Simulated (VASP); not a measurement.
# Zr6TaO16 (a cell with a defect) in VASP: relaxation of the atoms with PBE

Aim: the relaxation of the atoms of Zr6TaO16 (a cell with a defect) with PBE.

All numbers are computed with VASP 6.6.1; they aren't measurements. Logs are shortened: lines on timing, memory, paths and dates and some standing lists are left out, and cuts for length are marked.

### Step 1. The cell of the first run

The cell holds a defect, 23 atoms: a = 7.358 Å, b = 7.358 Å, c = 7.358 Å, α = 121.05°, β = 121.05°, γ = 88.20°.

### Step 2. Relaxation of the atoms, PBE

The input, INCAR:

```
  ALGO = Normal
  EDIFF = 1E-7
  EDIFFG = -0.02
  ENCUT = 520
  GGA = PE
  GGA_COMPAT = False
  IBRION = 2
  ISIF = 2
  ISMEAR = -1
  LASPH = True
  LCHARG = False
  LREAL = False
  LWAVE = False
  NELECT = 182.0
  NELM = 120
  NELMIN = 4
  NSW = 90
  PREC = Accurate
  SIGMA = 0.01
```

The input, KPOINTS:

```
k-points
0
Gamma
  1 1 1
```

The input, POSCAR:

```
Zr6TaO16
1.0
   -3.6208091400      3.6208091400      5.2841687500
    3.6208091400     -3.6208091400      5.2841687500
    3.6208091400      3.6208091400     -5.2841687500
Zr Ta O
6 1 16
Direct
    0.0000000000      0.0000000000      0.0000000000
    0.0000000000      0.5000000000      0.5000000000
    0.5000000000      0.0000000000      0.5000000000
    0.5000000000      0.5000000000      0.0000000000
    0.0000000000      0.0000000000      0.5000000000
    0.5000000000      0.0000000000      0.0000000000
    0.0000000000      0.5000000000      0.0000000000
    0.4037429400      0.1537429400      0.2500000000
    0.4037429400      0.6537429400      0.7500000000
    0.9037429400      0.1537429400      0.7500000000
    0.9037429400      0.6537429400      0.2500000000
    0.1537429400      0.4037429400      0.7500000000
    0.1537429400      0.9037429400      0.2500000000
    0.6537429400      0.4037429400      0.2500000000
    0.6537429400      0.9037429400      0.7500000000
    0.3462570600      0.0962570600      0.7500000000
    0.3462570600      0.5962570600      0.2500000000
    0.8462570600      0.0962570600      0.2500000000
    0.8462570600      0.5962570600      0.7500000000
    0.0962570600      0.3462570600      0.2500000000
    0.0962570600      0.8462570600      0.7500000000
    0.5962570600      0.3462570600      0.7500000000
    0.5962570600      0.8462570600      0.2500000000
```

Potentials or basis: VASP PAW PBE potentials, release 64 (Zr_sv, Ta_pv, O).

On the command line:

```bash
> cat potpaw_PBE.64/Zr_sv/POTCAR potpaw_PBE.64/Ta_pv/POTCAR potpaw_PBE.64/O/POTCAR > POTCAR
> mpirun -np 1 vasp_gam > vasp.out
```

OUTCAR:

```text
EDIFF = 1E-7
   EDIFFG = -0.02
   ENCUT = 520
   GGA = PE
   IBRION = 2
   ISIF = 2
   ISMEAR = -1
   LASPH = True
   LREAL = False
   NELECT = 182.0
   NELM = 120
   NELMIN = 4
   NSW = 90
   PREC = Accurate

 ion  position               nearest neighbor table
   1  0.000  0.000  0.000-  13 2.08  15 2.08  20 2.08  21 2.08  18 2.43  19 2.43   8 2.43  10 2.43
                             2 3.62   3 3.62   2 3.62   3 3.62   6 3.68   5 3.68   7 3.68   7 3.68
   2  0.000  0.500  0.500-  12 2.08  14 2.08  20 2.08  21 2.08  18 2.43  19 2.43   9 2.43  11 2.43
                             1 3.62   4 3.62   1 3.62   4 3.62   6 3.68   7 3.68   5 3.68   7 3.68
   3  0.500  0.000  0.500-  13 2.08  15 2.08  22 2.08  23 2.08  16 2.43  17 2.43   8 2.43  10 2.43
                             1 3.62   4 3.62   4 3.62   1 3.62   6 3.68   6 3.68   7 3.68   5 3.68
   4  0.500  0.500  0.000-  12 2.08  14 2.08  22 2.08  23 2.08  16 2.43  17 2.43   9 2.43  11 2.43
                             2 3.62   3 3.62   3 3.62   2 3.62   6 3.68   6 3.68   7 3.68   7 3.68
   5  0.000  0.000  0.500-  10 2.08  11 2.08  16 2.08  18 2.08  12 2.43  13 2.43  21 2.43  23 2.43
                             6 3.62   7 3.62   7 3.62   6 3.62   1 3.68   2 3.68   1 3.68   2 3.68
   6  0.500  0.000  0.000-   8 2.08   9 2.08  16 2.08  18 2.08  14 2.43  15 2.43  21 2.43  23 2.43
                             5 3.62   5 3.62   3 3.68   4 3.68   1 3.68   3 3.68   4 3.68   1 3.68
   7  0.000  0.500  0.000-  10 2.08  11 2.08  17 2.08  19 2.08  12 2.43  13 2.43  20 2.43  22 2.43
                             5 3.62   5 3.62   3 3.68   4 3.68   1 3.68   2 3.68   1 3.68   2 3.68
   8  0.404  0.154  0.250-   6 2.08   3 2.43   1 2.43
   9  0.404  0.654  0.750-   6 2.08   4 2.43   2 2.43
  10  0.904  0.154  0.750-   5 2.08   7 2.08   1 2.43   3 2.43
  11  0.904  0.654  0.250-   5 2.08   7 2.08   2 2.43   4 2.43
  12  0.154  0.404  0.750-   2 2.08   4 2.08   5 2.43   7 2.43
  13  0.154  0.904  0.250-   1 2.08   3 2.08   5 2.43   7 2.43
  14  0.654  0.404  0.250-   2 2.08   4 2.08   6 2.43
  15  0.654  0.904  0.750-   1 2.08   3 2.08   6 2.43
  16  0.346  0.096  0.750-   5 2.08   6 2.08   3 2.43   4 2.43
  17  0.346  0.596  0.250-   7 2.08   4 2.43   3 2.43
  18  0.846  0.096  0.250-   5 2.08   6 2.08   1 2.43   2 2.43
  19  0.846  0.596  0.750-   7 2.08   2 2.43   1 2.43
  20  0.096  0.346  0.250-   1 2.08   2 2.08   7 2.43
  21  0.096  0.846  0.750-   1 2.08   2 2.08   5 2.43   6 2.43
  22  0.596  0.346  0.750-   3 2.08   4 2.08   7 2.43
  23  0.596  0.846  0.250-   3 2.08   4 2.08   5 2.43   6 2.43

  LATTYP: Found a body centered tetragonal cell.
 ALAT       =     7.2416182800
 C/A-ratio  =     1.4593889227

  Lattice vectors:

 A1 = (  -3.6208091400,   3.6208091400,   5.2841687500)
 A2 = (   3.6208091400,  -3.6208091400,   5.2841687500)
 A3 = (   3.6208091400,   3.6208091400,  -5.2841687500)

Analysis of symmetry for initial positions (statically):
=====================================================================
 Subroutine PRICEL returns:
 Original cell was already a primitive cell.

 Routine SETGRP: Setting up the symmetry group for a
 body centered tetragonal supercell.

 Subroutine GETGRP returns: Found  4 space group operations
 (whereof  1 operations were pure point group operations)
 out of a pool of 16 trial point group operations.

The static configuration has the point symmetry C_1 .
 The point group associated with its full space group is C_2v.

Analysis of symmetry for dynamics (positions and initial velocities):
=====================================================================
 Subroutine PRICEL returns:
 Original cell was already a primitive cell.

 Routine SETGRP: Setting up the symmetry group for a
 body centered tetragonal supercell.

 Subroutine GETGRP returns: Found  4 space group operations
 (whereof  1 operations were pure point group operations)
 out of a pool of 16 trial point group operations.

The dynamic configuration has the point symmetry C_1 .
 The point group associated with its full space group is C_2v.

 Subroutine INISYM returns: Found  4 space group operations
 (whereof  1 operations are pure point group operations),
 and found     1 'primitive' translations

----------------------------------------------------------------------------------------

                                     Primitive cell

  volume of cell :     277.1073

  direct lattice vectors                    reciprocal lattice vectors
    -3.620809140  3.620809140  5.284168750     0.000000000  0.138090681  0.094622262
     3.620809140 -3.620809140  5.284168750     0.138090681  0.000000000  0.094622262
     3.620809140  3.620809140 -5.284168750     0.138090681  0.138090681  0.000000000

  length of vectors
     7.358189793  7.358189793  7.358189793     0.167398951  0.167398951  0.195289714

[... 79 lines left out ...]
  0.000000  0.000000  0.000000      1.000000
   k-points           NKPTS =      1   k-points in BZ     NKDIM =      1   number of bands    NBANDS=    109
   number of dos      NEDOS =    301   number of ions     NIONS =     23
   total plane-waves  NPLWV = 175616
   dimension x,y,z NGX =    56 NGY =   56 NGZ =   56
   dimension x,y,z NGXF=   112 NGYF=  112 NGZF=  112
   ions per type =               6   1  16
   NGX,Y,Z   is equivalent  to a cutoff of  12.65, 12.65, 12.65 a.u.
   NGXF,Y,Z  is equivalent  to a cutoff of  25.30, 25.30, 25.30 a.u.
 SYSTEM =  unknown system
   PREC   = accura    normal or accurate (medium, high low for compatibility)
   ISTART =      0    job   : 0-new  1-cont  2-samecut
   ICHARG =      2    charge: 1-file 2-atom 10-const
   ISPIN  =      1    spin polarized calculation?
   LNONCOLLINEAR =      F non collinear calculations
   LSORBIT =      F    spin-orbit coupling
   LASPH  =      T    aspherical Exc in radial PAW
   ENCUT  =  520.0 eV  38.22 Ry    6.18 a.u.  13.68 13.68 13.68*2*pi/ulx,y,z
   NELM   =    120;   NELMIN=  4; NELMDL= -5     # of ELM steps
   EDIFF  = 0.1E-06   stopping-criterion for ELM
   LREAL  =      F    real-space projection
   EDIFFG = -.2E-01   stopping-criterion for IOM
   NSW    =     90    number of steps for IOM
   IBRION =      2    ionic relax: 0-MD 1-quasi-New 2-CG
   NFREE  =      1    steps in history (QN), initial steepest desc. (CG)
   ISIF   =      2    stress and relaxation
   ISYM   =      2    0-nonsym 1-usesym 2-fastsym
   POTIM  = 0.5000    time-step for ionic-motion
   TEBEG  =    0.0;   TEEND  =   0.0 temperature during run
   PSTRESS=    0.0 pullay stress
   NELECT =     182.0000    total number of electrons
   NUPDOWN=      -1.0000    fix difference up-down
   EMIN   =  10.00;   EMAX   =-10.00  energy-range for DOS
   EFERMI =   0.00;   METHOD = LEGACY
   ISMEAR =    -1;   SIGMA  =   0.01  broadening in eV -4-tet -1-fermi 0-gaus
   EFERMI_NEDOS =   21; number of points for ismear=-14 and -15
   IALGO  =     38    algorithm
   IMIX   =      4    mixing-type and parameters
     AMIX     =   0.40;   BMIX     =  1.00
     AMIX_MAG =   1.60;   BMIX_MAG =  1.00
  volume/ion in A,a.u.               =      12.05        81.30
  Fermi-wavevector in a.u.,A,eV,Ry     =   1.423036  2.689149 27.552238  2.025032
  Thomas-Fermi vector in A             =   2.543677
   LORBIT       =      0    0 simple, 1 ext, 2 COOP (PROOUT), +10 PAW based schemes
   GGA     = PE    functional components
   LHFCALC =     F    Hartree Fock is set to
   AEXX    =    0.0000 exact exchange contribution
   IVDW    =     0    specifies the selected vdW correction
   LEPSILON=     F    determine dielectric tensor
   LRPA    =     F    only Hartree local field effects (RPA)
 conjugate gradient relaxation of ions
 non-spin polarized calculation
  energy-cutoff  :      520.00
  volume of cell :      277.11
 maximum number of plane-waves:      3740
 NGX is ok and might be reduce to    54
   NGX = 27   NGY = 27   NGZ = 27

--------------------------------------- Ionic step        1  -------------------------------------------

 number of electron     181.9999975 magnetization

 Free energy of the ion-electron system (eV)
  ---------------------------------------------------
  ext. energy  EPLUGINS =         0.00000000
  ---------------------------------------------------
  free energy    TOTEN  =      -189.72193119 eV

  energy without entropy =     -189.72193119  energy(sigma->0) =     -189.72193119

------------------------ aborting loop because EDIFF is reached ----------------------------------------

  FORCE on cell =-STRESS in cart. coord.  units (eV):
  Direction    XX          YY          ZZ          XY          YZ          ZX
  --------------------------------------------------------------------------------------
  -------------------------------------------------------------------------------------
  Total       26.6711479     20.3541954     25.0433058      0.0000000      0.0000000      0.0000000
  in kB      154.2070945    117.6837737    144.7952464      0.0000000      0.0000000      0.0000000
  external PRESSURE =     138.8953715 kB  Pullay stress =       0.0000000 kB
[... 152 lines left out ...]
  FREE ENERGIE OF THE ION-ELECTRON SYSTEM (eV)
  ---------------------------------------------------
  free  energy   TOTEN  =      -192.2291645988 eV

  energy  without entropy=     -192.2291645988  energy(sigma->0) =     -192.22916460

[... ionic steps 4 to 25 ...]

--------------------------------------- Ionic step       26  -------------------------------------------

 number of electron     182.0000006 magnetization

------------------------ aborting loop because EDIFF is reached ----------------------------------------
[... 109 lines left out ...]
--------------------------------------- Ionic step       28  -------------------------------------------

 number of electron     182.0000006 magnetization

 Free energy of the ion-electron system (eV)
  ---------------------------------------------------
  ext. energy  EPLUGINS =         0.00000000
  ---------------------------------------------------
  free energy    TOTEN  =      -194.05399423 eV

  energy without entropy =     -194.05399423  energy(sigma->0) =     -194.05399423

 E-fermi :   4.7921     XC(G=0): -11.0926

 val. band max:        4.5278654065   @ k =   0.0000   0.0000   0.0000
 cond. band min:       8.4162655828   @ k =   0.0000   0.0000   0.0000
 fundamental gap:      3.8884001763
 Fermi energy:         4.7921176534

 k-point     1 :       0.0000    0.0000    0.0000
  band No.  band energies     occupation
      1     -43.0234      2.00000
      2     -43.0061      2.00000
      3     -43.0049      2.00000
      4     -42.9888      2.00000
      5     -42.7821      2.00000
      6     -42.4808      2.00000
[... 95 lines left out ...]
    102       9.8698      0.00000
    103      10.1478      0.00000
 [bands above 103 left out]

------------------------ aborting loop because EDIFF is reached ----------------------------------------

  FORCE on cell =-STRESS in cart. coord.  units (eV):
  Direction    XX          YY          ZZ          XY          YZ          ZX
  --------------------------------------------------------------------------------------
  -------------------------------------------------------------------------------------
  Total       47.4552606     46.6618831     46.0137138      0.0000000      0.0000000      0.0000000
  in kB      274.3765615    269.7894164    266.0418342      0.0000000      0.0000000      0.0000000
  external PRESSURE =     270.0692707 kB  Pullay stress =       0.0000000 kB
[... 38 lines left out ...]
  FREE ENERGIE OF THE ION-ELECTRON SYSTEM (eV)
  ---------------------------------------------------
  free  energy   TOTEN  =      -194.0539942303 eV

  energy  without entropy=     -194.0539942303  energy(sigma->0) =     -194.05399423

 reached required accuracy - stopping structural energy minimisation
```

Wall time 32 min (1 thread of Intel Xeon 8259CL, shared host); peak memory 0.44 GiB.

Results:

```yaml
Free_energy: -194.0540 eV
Energy_gained_by_relaxing: 188.4 meV/atom
Ionic_steps: 28
Largest_force_after_relaxing: 0.013 eV/Å
```

Forces on the atoms (eV/Å):
```
Zr   0.002 -0.006  0.002
Zr  -0.002 -0.006  0.002
Zr   0.002  0.006  0.002
Zr  -0.002  0.006  0.002
Zr   0.000  0.000  0.001
Zr   0.000  0.000  0.001
Ta   0.000  0.000 -0.013
O    0.000  0.000 -0.001
O    0.000  0.000 -0.001
O    0.007  0.000  0.008
O   -0.007  0.000  0.008
O   -0.003  0.000 -0.006
O    0.003  0.000 -0.006
O   -0.001  0.000 -0.003
O    0.001  0.000 -0.003
O    0.000  0.002 -0.002
O    0.000  0.001 -0.001
O    0.000 -0.002 -0.002
O    0.000 -0.001 -0.001
O    0.000 -0.003  0.005
O    0.000 -0.003  0.000
O    0.000  0.003  0.005
O    0.000  0.003  0.000
```

Step by step:
```tsv
step	energy change (eV)	largest force (eV/Å)	pressure (GPa)
1	0.0000	4.2028	13.89
2	-2.5068	2.7355	20.76
3	-2.5072	2.6301	20.64
4	-3.1748	1.2162	22.98
5	-3.1769	1.3348	23.15
6	-3.7169	1.1142	24.88
7	-3.8045	1.2959	26.10
8	-4.0922	0.6711	26.44
9	-4.1142	0.7487	26.66
10	-4.2392	0.4918	27.18
11	-4.2415	0.6390	27.28
12	-4.3135	0.5076	27.26
13	-4.3137	0.5511	27.26
14	-4.3128	0.7161	27.25
15	-4.3239	0.1731	27.25
16	-4.3280	0.0921	27.33
17	-4.3281	0.1011	27.33
18	-4.3304	0.0639	27.17
19	-4.3304	0.0603	27.18
20	-4.3313	0.0309	27.08
21	-4.3313	0.0360	27.05
22	-4.3318	0.0384	27.01
23	-4.3318	0.0511	26.99
24	-4.3319	0.0465	27.01
25	-4.3320	0.0226	27.00
26	-4.3320	0.0328	27.00
27	-4.3320	0.0261	27.00
28	-4.3321	0.0126	27.01
```

Final structure:
```
Zr Ta O
1.0
    -3.62081    3.62081    5.28417
     3.62081   -3.62081    5.28417
     3.62081    3.62081   -5.28417
Zr Ta O
6 1 16
Direct
  0.00554 0.00002 0.00586
  0.00554 0.49968 0.50552
  0.49416 0.00002 0.49448
  0.49416 0.49968 0.99414
  0.00065 0.00065 0.50000
  0.50133 0.00133 0.00000
  0.99352 0.49352 0.00000
  0.38471 0.09811 0.21340
  0.38471 0.67131 0.78660
  0.92254 0.18176 0.75922
  0.92254 0.66332 0.24078
  0.16119 0.35967 0.69848
  0.16119 0.96271 0.30152
  0.67096 0.40529 0.23433
  0.67096 0.93664 0.76567
  0.33897 0.08430 0.75467
  0.30691 0.60727 0.19964
  0.82962 0.08430 0.24533
  0.90762 0.60727 0.80036
  0.05442 0.33552 0.21890
  0.03755 0.83607 0.70148
  0.61662 0.33552 0.78110
  0.63458 0.83607 0.29852
```

Caveat: the k points lie up to 1.05 Å⁻¹ apart; the cell carries a net charge on a neutralising background, which shifts energy and pressure; the cell is charged against a uniform background, so pressure and absolute levels hang on convention; spin-orbit coupling is left out, which moves the levels of the heavy elements.
